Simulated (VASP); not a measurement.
# CaI2 in VASP: a series of runs

The runs below take CaI2 through single point, with PBEsol+D3(BJ).

Everything below comes from runs of VASP 6.6.1. Logs are shortened: lines on timing, memory, paths and dates and some standing lists are left out, and cuts for length are marked.

## 1. The cell of the first run

The cell holds a slab with vacuum, 3 atoms: a = 4.348 Å, b = 4.348 Å, c = 18.480 Å, α = 90.00°, β = 90.00°, γ = 120.00°.

## 2. Single point, PBEsol+D3(BJ)

Contents of INCAR:

```
SYSTEM = CaI2
ALGO     = Normal         ! electronic algorithm
EDIFF    = 1E-6           ! SCF threshold, eV
ENCUT    = 520            ! plane-wave cutoff, eV
GGA      = PS             ! functional
ISIF     = 2              ! what is computed and relaxed
ISMEAR   = -1             ! smearing method
IVDW     = 12             ! dispersion correction
LASPH    = .True.         ! aspherical terms in the spheres
LCHARG   = .False.        ! write CHGCAR
LREAL    = .False.        ! projectors in reciprocal space
LWAVE    = .False.        ! write WAVECAR
NBANDS   = 19             ! bands
NELM     = 100            ! most SCF steps
PREC     = Accurate       ! precision mode
SIGMA    = 0.02           ! smearing width, eV
```

Contents of KPOINTS:

```
k-points
0
Gamma
  6 6 1
  0 0 0
```

Contents of POSCAR:

```
CaI2
1.0
    4.3480195903      0.0000000000      0.0000000000
   -2.1740097952      3.7654954214      0.0000000000
    0.0000000000      0.0000000000     18.4800000000
I Ca
2 1
Direct
    0.3333333333      0.6666666667      0.5968387322
    0.6666666667      0.3333333333      0.4031612678
    0.0000000000      0.0000000000      0.5000000000
```

Potentials or basis: VASP PAW PBE potentials, release 64 (I, Ca_sv).

The run is started by

```
$ cat potpaw_PBE.64/I/POTCAR potpaw_PBE.64/Ca_sv/POTCAR > POTCAR
$ mpirun -np 1 vasp_std > vasp.out
```

OUTCAR:

```text
SYSTEM = CaI2
   EDIFF = 1E-6
   ENCUT = 520
   GGA = PS
   ISIF = 2
   ISMEAR = -1
   IVDW = 12
   LASPH = .True.
   LREAL = .False.
   NELM = 100
   PREC = Accurate
 IVDW          = 12

 ion  position               nearest neighbor table
   1  0.333  0.667  0.597-   3 3.08   3 3.08   3 3.08
   2  0.667  0.333  0.403-   3 3.08   3 3.08   3 3.08
   3  0.000  0.000  0.500-   1 3.08   2 3.08   2 3.08   1 3.08   2 3.08   1 3.08

  LATTYP: Found a hexagonal cell.
 ALAT       =     4.3480195903
 C/A-ratio  =     4.2502108411

  Lattice vectors:

 A1 = (   4.3480195903,   0.0000000000,   0.0000000000)
 A2 = (  -2.1740097952,   3.7654954214,   0.0000000000)
 A3 = (   0.0000000000,   0.0000000000,  18.4800000000)

Analysis of symmetry for initial positions (statically):
=====================================================================
 Subroutine PRICEL returns:
 Original cell was already a primitive cell.

 Routine SETGRP: Setting up the symmetry group for a
 hexagonal supercell.

 Subroutine GETGRP returns: Found 12 space group operations
 (whereof 12 operations were pure point group operations)
 out of a pool of 24 trial point group operations.

The static configuration has the point symmetry D_3d.

Analysis of symmetry for dynamics (positions and initial velocities):
=====================================================================
 Subroutine PRICEL returns:
 Original cell was already a primitive cell.

 Routine SETGRP: Setting up the symmetry group for a
 hexagonal supercell.

 Subroutine GETGRP returns: Found 12 space group operations
 (whereof 12 operations were pure point group operations)
 out of a pool of 24 trial point group operations.

The dynamic configuration has the point symmetry D_3d.

 Subroutine INISYM returns: Found 12 space group operations
 (whereof 12 operations are pure point group operations),
 and found     1 'primitive' translations

----------------------------------------------------------------------------------------

                                     Primitive cell

  volume of cell :     302.5628

  direct lattice vectors                    reciprocal lattice vectors
     4.348019590  0.000000000  0.000000000     0.229989764  0.132784652  0.000000000
    -2.174009795  3.765495421  0.000000000     0.000000000  0.265569304  0.000000000
     0.000000000  0.000000000 18.480000000     0.000000000  0.000000000  0.054112554

  length of vectors
     4.348019590  4.348019590 18.480000000     0.265569304  0.265569304  0.054112554

  position of ions in fractional coordinates (direct lattice)
     0.333333333  0.666666667  0.596838732
     0.666666667  0.333333333  0.403161268
     0.000000000  0.000000000  0.500000000

  ion indices of the primitive-cell ions
   primitive index   ion index
                 1           1
                 2           2
                 3           3

----------------------------------------------------------------------------------------

 KPOINTS: k-points

Automatic generation of k-mesh.
 Grid dimensions read from file:
 generate k-points for:    6    6    1

 Generating k-lattice:

  Cartesian coordinates                     Fractional coordinates (reciprocal lattice)
     0.038331627  0.022130775  0.000000000     0.166666667  0.000000000  0.000000000
     0.000000000  0.044261551  0.000000000     0.000000000  0.166666667  0.000000000
     0.000000000  0.000000000  0.054112554     0.000000000  0.000000000  1.000000000

  Length of vectors
     0.044261551  0.044261551  0.054112554

  Shift w.r.t. Gamma in fractional coordinates (k-lattice)
     0.000000000  0.000000000  0.000000000

 Subroutine IBZKPT returns following result:
 ===========================================

 Found      7 irreducible k-points:

 Following reciprocal coordinates:
            Coordinates               Weight
  0.000000  0.000000  0.000000      1.000000
  0.166667  0.000000  0.000000      6.000000
  0.333333  0.000000  0.000000      6.000000
  0.500000  0.000000  0.000000      3.000000
  0.166667  0.166667  0.000000      6.000000
  0.333333  0.166667  0.000000     12.000000
  0.333333  0.333333  0.000000      2.000000
   k-points           NKPTS =      7   k-points in BZ     NKDIM =      7   number of bands    NBANDS=     19
   number of dos      NEDOS =    301   number of ions     NIONS =      3
   total plane-waves  NPLWV = 143360
   dimension x,y,z NGX =    32 NGY =   32 NGZ =  140
   dimension x,y,z NGXF=    64 NGYF=   64 NGZF=  280
   ions per type =               2   1
   NGX,Y,Z   is equivalent  to a cutoff of  12.24, 12.24, 12.59 a.u.
   NGXF,Y,Z  is equivalent  to a cutoff of  24.47, 24.47, 25.19 a.u.
 SYSTEM =  CaI2
   PREC   = accura    normal or accurate (medium, high low for compatibility)
   ISTART =      0    job   : 0-new  1-cont  2-samecut
   ICHARG =      2    charge: 1-file 2-atom 10-const
   ISPIN  =      1    spin polarized calculation?
   LNONCOLLINEAR =      F non collinear calculations
   LSORBIT =      F    spin-orbit coupling
   LASPH  =      T    aspherical Exc in radial PAW
   ENCUT  =  520.0 eV  38.22 Ry    6.18 a.u.   8.08  8.08 34.36*2*pi/ulx,y,z
   NELM   =    100;   NELMIN=  2; NELMDL= -5     # of ELM steps
   EDIFF  = 0.1E-05   stopping-criterion for ELM
   LREAL  =      F    real-space projection
   EDIFFG = 0.1E-04   stopping-criterion for IOM
   NSW    =      0    number of steps for IOM
   IBRION =     -1    ionic relax: 0-MD 1-quasi-New 2-CG
   NFREE  =      0    steps in history (QN), initial steepest desc. (CG)
   ISIF   =      2    stress and relaxation
   ISYM   =      2    0-nonsym 1-usesym 2-fastsym
   POTIM  = 0.5000    time-step for ionic-motion
   TEBEG  =    0.0;   TEEND  =   0.0 temperature during run
   PSTRESS=    0.0 pullay stress
   NELECT =      24.0000    total number of electrons
   NUPDOWN=      -1.0000    fix difference up-down
   EMIN   =  10.00;   EMAX   =-10.00  energy-range for DOS
   EFERMI =   0.00;   METHOD = LEGACY
   ISMEAR =    -1;   SIGMA  =   0.02  broadening in eV -4-tet -1-fermi 0-gaus
   EFERMI_NEDOS =   21; number of points for ismear=-14 and -15
   IALGO  =     38    algorithm
   IMIX   =      4    mixing-type and parameters
     AMIX     =   0.40;   BMIX     =  1.00
     AMIX_MAG =   1.60;   BMIX_MAG =  1.00
  volume/ion in A,a.u.               =     100.85       680.60
  Fermi-wavevector in a.u.,A,eV,Ry     =   0.703407  1.329247  6.731911  0.494781
  Thomas-Fermi vector in A             =   1.788369
   LORBIT       =      0    0 simple, 1 ext, 2 COOP (PROOUT), +10 PAW based schemes
   GGA     = PS    functional components
   LHFCALC =     F    Hartree Fock is set to
   AEXX    =    0.0000 exact exchange contribution
   IVDW    =    12    specifies the selected vdW correction
   LEPSILON=     F    determine dielectric tensor
   LRPA    =     F    only Hartree local field effects (RPA)
 non-spin polarized calculation
  energy-cutoff  :      520.00
  volume of cell :      302.56
 maximum number of plane-waves:      8163
   NGX = 17   NGY = 17   NGZ = 69

 number of electron      23.9999999 magnetization

 Free energy of the ion-electron system (eV)
  ---------------------------------------------------
  ext. energy  EPLUGINS =         0.00000000
  ---------------------------------------------------
  free energy    TOTEN  =       -10.47097028 eV

  energy without entropy =      -10.47097028  energy(sigma->0) =      -10.47097028

 E-fermi :  -2.9248     XC(G=0):  -3.5605

 val. band max:       -3.4351119956   @ k =   0.0000   0.0000   0.0000
 cond. band min:       0.1465880516   @ k =   0.5000   0.0000   0.0000
 fundamental gap:      3.5817000472
 Fermi energy:        -2.9248046180

 k-point     1 :       0.0000    0.0000    0.0000
  band No.  band energies     occupation
      1     -42.7428      2.00000
      2     -23.8698      2.00000
      3     -23.8352      2.00000
      4     -23.8352      2.00000
      5     -14.8356      2.00000
      6     -14.4828      2.00000
[... 11 lines left out ...]
     18       2.3672      0.00000
     19       2.3672      0.00000

 k-point     2 :       0.1667    0.0000    0.0000
  band No.  band energies     occupation
      1     -42.7421      2.00000
      2     -23.8653      2.00000
      3     -23.8503      2.00000
      4     -23.8382      2.00000
      5     -14.7348      2.00000
      6     -14.4541      2.00000
[... 11 lines left out ...]
     18       2.3946      0.00000
     19       3.1795      0.00000

 k-point     3 :       0.3333    0.0000    0.0000
  band No.  band energies     occupation
      1     -42.7406      2.00000
      2     -23.8809      2.00000
      3     -23.8553      2.00000
      4     -23.8442      2.00000
      5     -14.5208      2.00000
      6     -14.3951      2.00000
[... 11 lines left out ...]
     18       2.7270      0.00000
     19       3.1281      0.00000

 k-point     4 :       0.5000    0.0000    0.0000
  band No.  band energies     occupation
      1     -42.7399      2.00000
      2     -23.8957      2.00000
      3     -23.8507      2.00000
      4     -23.8471      2.00000
      5     -14.4065      2.00000
      6     -14.3649      2.00000
[... 11 lines left out ...]
     18       2.7622      0.00000
     19       3.1365      0.00000

 k-point     5 :       0.1667    0.1667    0.0000
  band No.  band energies     occupation
      1     -42.7410      2.00000
      2     -23.8699      2.00000
      3     -23.8586      2.00000
      4     -23.8452      2.00000
      5     -14.5763      2.00000
      6     -14.4100      2.00000
[... 11 lines left out ...]
     18       3.1593      0.00000
     19       3.6173      0.00000

 k-point     6 :       0.3333    0.1667    0.0000
  band No.  band energies     occupation
      1     -42.7399      2.00000
      2     -23.8873      2.00000
      3     -23.8557      2.00000
      4     -23.8505      2.00000
      5     -14.4077      2.00000
      6     -14.3650      2.00000
[... 11 lines left out ...]
     18       3.0497      0.00000
     19       3.3120      0.00000

 k-point     7 :       0.3333    0.3333    0.0000
  band No.  band energies     occupation
      1     -42.7396      2.00000
      2     -23.8756      2.00000
      3     -23.8756      2.00000
      4     -23.8489      2.00000
      5     -14.3499      2.00000
      6     -14.3499      2.00000
[... 11 lines left out ...]
     18       3.5277      0.00000
     19       4.1813      0.00000

------------------------ aborting loop because EDIFF is reached ----------------------------------------

 Edisp (eV)   -0.59529

 E8    (eV) :    -0.4217

  FORCE on cell =-STRESS in cart. coord.  units (eV):
  Direction    XX          YY          ZZ          XY          YZ          ZX
  --------------------------------------------------------------------------------------
  -------------------------------------------------------------------------------------
  Total       0.06684     0.06684     0.05132    -0.00000    -0.00000     0.00000
  in kB       0.35393     0.35393     0.27176    -0.00000    -0.00000     0.00000
  external pressure =        0.33 kB  Pullay stress =        0.00 kB

 VOLUME and BASIS-vectors are now :
 -----------------------------------------------------------------------------
  energy-cutoff  :      520.00
  volume of cell :      302.56
      direct lattice vectors                 reciprocal lattice vectors
     4.348019590  0.000000000  0.000000000     0.229989764  0.132784652  0.000000000
    -2.174009795  3.765495421  0.000000000     0.000000000  0.265569304  0.000000000
     0.000000000  0.000000000 18.480000000     0.000000000  0.000000000  0.054112554

 POSITION                                       TOTAL-FORCE (eV/Angst)
 -----------------------------------------------------------------------------------
     -0.00000      2.51033     11.02958        -0.000000     -0.000000      0.020430
      2.17401      1.25517      7.45042         0.000000      0.000000     -0.020430
      0.00000      0.00000      9.24000        -0.000000      0.000000      0.000000
 -----------------------------------------------------------------------------------
    total drift:                               -0.000000      0.000000      0.000000

  FREE ENERGIE OF THE ION-ELECTRON SYSTEM (eV)
  ---------------------------------------------------
  free  energy   TOTEN  =       -11.0662553082 eV

  energy  without entropy=      -11.0662553082  energy(sigma->0) =      -11.06625531
```

Wall time 84 s (1 thread of Intel Xeon 8259CL, shared host); peak memory 0.39 GiB.

Results:

| Property | Result |
| --- | --- |
| Free energy | -11.0663 eV |
| Largest force | 0.020 eV/Å |
| Band gap on the k mesh | 3.58 eV (least direct gap 4.30 eV) |
| Dispersion energy per atom | -0.198 eV |

Forces on the atoms (eV/Å):
```
I    0.000  0.000  0.020
I    0.000  0.000 -0.020
Ca   0.000  0.000  0.000
```

Caveat: there is no dipole correction, which matters where the two faces differ; the PAW data sets were made with another functional, which shifts forces and pressure a little; spin-orbit coupling is left out, which moves the levels of the heavy elements.

## 3. Single point, PBEsol+D3(BJ)

This run uses another cell than the first one.

Contents of INCAR:

```
SYSTEM = CaI2
PREC = Accurate
ENCUT = 520
EDIFF = 1E-6
ISMEAR = -1
SIGMA = 0.02
LREAL = .False.
LASPH = .True.
NELM = 60
ALGO = Normal
ISIF = 2
LWAVE = .False.
LCHARG = .True.
GGA = PS
IVDW = 12
LELF = .True.
LVHAR = .True.
NBANDS = 19
```

Contents of KPOINTS:

```
Automatic mesh
0
Gamma
  6 6 1
  0 0 0
```

Contents of POSCAR:

```
CaI2
1.0
    4.4800000000      0.0000000000      0.0000000000
   -2.2400000000      3.8797938090      0.0000000000
    0.0000000000      0.0000000000     18.4800000000
I Ca
2 1
Direct
    0.3333333330      0.6666666670      0.5941558440
    0.6666666670      0.3333333330      0.4058441560
    0.0000000000      0.0000000000      0.5000000000
```

Potentials or basis: VASP PAW PBE potentials, release 64 (I, Ca_sv).

The run is started by

```
$ cat potpaw_PBE.64/I/POTCAR potpaw_PBE.64/Ca_sv/POTCAR > POTCAR
$ mpirun -np 1 vasp_std > vasp.out
```

It took 78 s on 1 thread of Intel Xeon 8259CL, shared host; peak memory 0.45 GiB.

Results (log left out):

| Item | Value |
| --- | --- |
| Free energy | -11.0463 eV |
| Largest force | 0.033 eV/Å |
| Band gap on the k mesh | 3.82 eV (least direct gap 4.36 eV) |
| Dispersion energy per atom | -0.188 eV |

Forces on the atoms (eV/Å):
```
I    0.000  0.000 -0.033
I    0.000  0.000  0.033
Ca   0.000  0.000  0.000
```

Levels at points of the mesh, in eV from the valence-band top:
| k point | band 9 | band 10 | band 11 | band 12 | band 13 | band 14 | band 15 | band 16 |
| --- | --- | --- | --- | --- | --- | --- | --- | --- |
| (0.00, 0.00, 0.00) | -0.69 | -0.35 | 0.00 | 0.00 | 4.48 | 4.63 | 4.63 | 5.08 |
| (0.50, 0.00, 0.00) | -0.77 | -0.73 | -0.70 | -0.70 | 3.82 | 5.45 | 5.65 | 5.90 |

Caveat: there is no dipole correction, which matters where the two faces differ; the PAW data sets were made with another functional, which shifts forces and pressure a little; spin-orbit coupling is left out, which moves the levels of the heavy elements.
